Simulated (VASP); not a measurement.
# As (grey arsenic) with r2SCAN: from relaxation to properties, part 4 of 4

Wanted: the relaxed cell of As (grey arsenic) and its properties. The start is a cell from a database of measured crystal structures.

VASP 6.6.1; r2SCAN; plane waves and PAW (As).

Still holding for the runs below: The k-mesh is coarse for a metal.

So far. Step 11 (Volume scan with r2SCAN (run 5)): The pressure falls from 0.00 to -1.37 GPa. Step 11 (Volume scan with r2SCAN (run 5)): The run ends at a pressure of -1.37 GPa, with forces up to 0.14 eV/Å.

The database entry behind the starting cell differs from later determinations by our own check (old inner coordinate), so it need not match the best structure at ambient conditions.

## Step 12: Volume scan with r2SCAN (run 6)

Contents of INCAR:

```
SYSTEM = As
PREC = Accurate
ENCUT = 400
EDIFF = 1E-06
NELM = 100
ISMEAR = 0
SIGMA = 0.05
LREAL = .FALSE.
ALGO = Normal
METAGGA = R2SCAN
LASPH = .TRUE.
NBANDS = 11
LORBIT = 11
LWAVE = .FALSE.
LCHARG = .FALSE.
KPAR = 2
ISIF = 2
```

Contents of POSCAR:

```
As
1.0
    1.8989423925      1.0963549014      3.8004260107
   -1.8989423925      1.0963549014      3.8004260107
    0.0000000000     -2.1927098030      3.8004260107
As
2
Direct
    0.7761951956      0.7761951956      0.7761951956
    0.2238048044      0.2238048044      0.2238048044
```

Contents of KPOINTS:

```
Automatic mesh
0
Gamma
9 9 9
0 0 0
```

PAW data sets: As (PBE family, release 64).

The run is started by

```bash
$ mpirun -np 2 vasp_std
```

The log of the run:

```text
[... set-up lines as in an earlier step ...]
 entering main loop
       N       E                     dE             d eps       ncg     rms          rms(c)
DAV:   1     0.448679256391E+01    0.44868E+01   -0.37181E+03  1870   0.631E+02
DAV:   2    -0.296082717317E+02   -0.34095E+02   -0.32638E+02  2614   0.107E+02
DAV:   3    -0.310389563098E+02   -0.14307E+01   -0.14265E+01  2337   0.234E+01
DAV:   4    -0.310462466077E+02   -0.72903E-02   -0.72895E-02  2142   0.195E+00
[...]
DAV:  10    -0.293811711439E+02   -0.27280E-05   -0.23122E-05  2125   0.327E-02    0.119E-02
DAV:  11    -0.293811729724E+02   -0.18285E-05   -0.69970E-06  2121   0.208E-02    0.150E-03
DAV:  12    -0.293811733355E+02   -0.36305E-06   -0.35332E-07  1133   0.417E-03
   1 F= -.29381173E+02 E0= -.29381148E+02  d E =-.502019E-04
```

Run time: 64 s. Hardware: 2 MPI ranks of AMD EPYC 7R43, shared host; peak memory 0.29 GiB; 2.1 min of CPU time.

Parts of OUTCAR (step 12):

```text
  Total       -0.8779008     -0.8779008     -0.5556970      0.0000000      0.0000000      0.0000000
  in kB      -29.6284917    -29.6284917    -18.7543565      0.0000000      0.0000000      0.0000000
  external PRESSURE =     -26.0037800 kB  Pullay stress =       0.0000000 kB

 POSITION                                       TOTAL-FORCE (eV/Angst)
 -----------------------------------------------------------------------------------
      0.00000     -0.00000      8.84962         0.000000     -0.000000      0.268130
      0.00000     -0.00000      2.55166         0.000000      0.000000     -0.268130
 -----------------------------------------------------------------------------------
    total drift:                               -0.000000     -0.000000      0.000000

  FREE ENERGIE OF THE ION-ELECTRON SYSTEM (eV)
  ---------------------------------------------------
  free  energy   TOTEN  =       -29.3811733355 eV

  energy  without entropy=      -29.3811231335  energy(sigma->0) =      -29.38114823

[... 1 part as in an earlier step ...]

[... 2 further parts left out ...]
[key lines of the parts left out:]
E-fermi :   4.4529
```

The pressure falls from -1.37 to -2.60 GPa.

The run ends at a pressure of -2.60 GPa, with forces up to 0.27 eV/Å.

## Step 13: Volume scan with r2SCAN (run 7)

A prediction first. A parabola through the 6 pressures of evenly scaled cells so far, P = 0.00 -72.4 t +158 t² GPa with t = ln(V/V₁) and V₁ the volume at scale 1, gives -3.68 GPa at t = +0.0583.

INCAR is that of step 12.

Contents of POSCAR:

```
As
1.0
    1.9110378931      1.1033382420      3.8246331985
   -1.9110378931      1.1033382420      3.8246331985
    0.0000000000     -2.2066764840      3.8246331985
As
2
Direct
    0.7761951956      0.7761951956      0.7761951956
    0.2238048044      0.2238048044      0.2238048044
```

KPOINTS is that of step 12.

The run is started by

```bash
$ mpirun -np 2 vasp_std
```

The log of the run:

```text
[... set-up lines as in an earlier step ...]
 entering main loop
       N       E                     dE             d eps       ncg     rms          rms(c)
DAV:   1     0.468297264718E+01    0.46830E+01   -0.37094E+03  1878   0.627E+02
DAV:   2    -0.295820613768E+02   -0.34265E+02   -0.32792E+02  2586   0.108E+02
DAV:   3    -0.310335973021E+02   -0.14515E+01   -0.14476E+01  2311   0.236E+01
DAV:   4    -0.310412096710E+02   -0.76124E-02   -0.76070E-02  2163   0.198E+00
[...]
DAV:  10    -0.293633935557E+02   -0.32612E-05   -0.24743E-05  2143   0.338E-02    0.116E-02
DAV:  11    -0.293633953779E+02   -0.18223E-05   -0.69402E-06  2127   0.208E-02    0.155E-03
DAV:  12    -0.293633957260E+02   -0.34802E-06   -0.32998E-07  1106   0.401E-03
   1 F= -.29363396E+02 E0= -.29363369E+02  d E =-.532538E-04
```

Wall time 64 s (2 MPI ranks); peak memory 0.29 GiB.

Parts of OUTCAR (step 13):

```text
  Total       -1.2734361     -1.2734361     -0.8157908      0.0000000      0.0000000      0.0000000
  in kB      -42.1666136    -42.1666136    -27.0128485      0.0000000      0.0000000      0.0000000
  external PRESSURE =     -37.1153586 kB  Pullay stress =       0.0000000 kB

 POSITION                                       TOTAL-FORCE (eV/Angst)
 -----------------------------------------------------------------------------------
      0.00000      0.00000      8.90599         0.000000     -0.000000      0.390368
      0.00000      0.00000      2.56791         0.000000      0.000000     -0.390368
 -----------------------------------------------------------------------------------
    total drift:                               -0.000000     -0.000000      0.000000

  FREE ENERGIE OF THE ION-ELECTRON SYSTEM (eV)
  ---------------------------------------------------
  free  energy   TOTEN  =       -29.3633957260 eV

  energy  without entropy=      -29.3633424722  energy(sigma->0) =      -29.36336910

[... 1 part as in an earlier step ...]

[... 2 further parts left out ...]
[key lines of the parts left out:]
E-fermi :   4.2498
```

The pressure falls from -2.60 to -3.71 GPa. The parabola predicted -3.68 GPa, +0.03 GPa off.

## Step 14: Side by side

Times are for 2 MPI ranks of AMD EPYC 7R43, shared host. The runs compared:

```csv
no.,volume scale,energy above the lowest point (meV/atom),pressure (GPa),time,memory (GiB)
1,0.94,21.01,5.086,55 s,0.26
2,0.96,9.1,3.211,53 s,0.28
3,0.98,2.27,1.522,56 s,0.27
4,1,0,0.001833,55 s,0.27
5,1.02,1.85,-1.367,56 s,0.26
6,1.04,7.4,-2.600,64 s,0.29
7,1.06,16.29,-3.712,64 s,0.29
```

## Step 15: Fit for r2SCAN

This step: Birch-Murnaghan fit, r2SCAN; plane waves and PAW (VASP 6.6.1).

Derived from the runs above.

Numbers from this step:

```
pressure derivative of the bulk modulus : 4.248
r.m.s. error of the fit                 : 1.05e-6 eV/atom
minimum inside the sampled range        : yes
bulk modulus                            : 71.90 GPa
equilibrium volume of the fit           : 22.84 Å³/atom
```

Table of energy above the fitted minimum by volume:

```csv
volume (Å³/atom),energy above the fitted minimum (eV/atom)
21.45,0.0210
21.91,0.00910
22.37,0.00227
22.82,1.5e-6
23.28,0.00185
23.74,0.00740
24.19,0.0163
```

The fitted volume lies +0.07 % from the relaxed one. The atoms bear forces along the scan, since they were held; freeing them would lower the modulus.

## Step 16: Summary of results

| Item | Value |
| --- | --- |
| relaxed volume | 22.82 Å³/atom |
| relaxed conventional cell a, b, c | 3.749, 3.749, 11.253 Å; angles 90.0, 90.0, 120.0° |
| space group after relaxing, within 0.02 Å | R-3m (No. 166) |
| band gap | none, a metal |
| DOS at the Fermi level | 0.207 states/eV/cell |
| bulk modulus from the fit | 71.9 GPa |
| volume from the fit | 22.8 Å³/atom |

**Reading.** With r2SCAN, As (grey arsenic) relaxes to 22.82 Å³/atom in space group R-3m (held by the symmetry of the run), comes out as a metal and has a bulk modulus of 71.9 GPa at fixed shape and positions, an upper bound. Against the listed cell the volume lies +6.0 % (a -0.3 %, c +6.7 %). Band structure (r2SCAN): Of the bands kept, 2 cross the Fermi level on this path. Spin-orbit coupling is left out; it would split some degenerate bands. The k-sampling is coarse for a metal, so the Fermi level, pressures and the shape of the cell carry errors. The bonds form layers, and without a dispersion term the spacing between them, and what depends on it, is unreliable. No search among competing phases was made. All values are for a static lattice at zero temperature.

[Lines on the potential files, build, host, timing and source positions are cut from VASP's logs without a mark.]

[Logs are printed without paths, hosts, clocks, repeated set-up lines and the standing remarks that a program may print on its own settings, such as how far it seeks lower states.]

[Hosts, paths, dates, database ids (printed as entryN), source tags and the programs' standing remarks are cut or masked in the printed files.]

[A measured line is paired with the nearest computed mode of its activity, which favours agreement.]

[In band tables of VASP the shares of atoms and orbitals are scaled to a sum of 1 inside the atoms' spheres.]
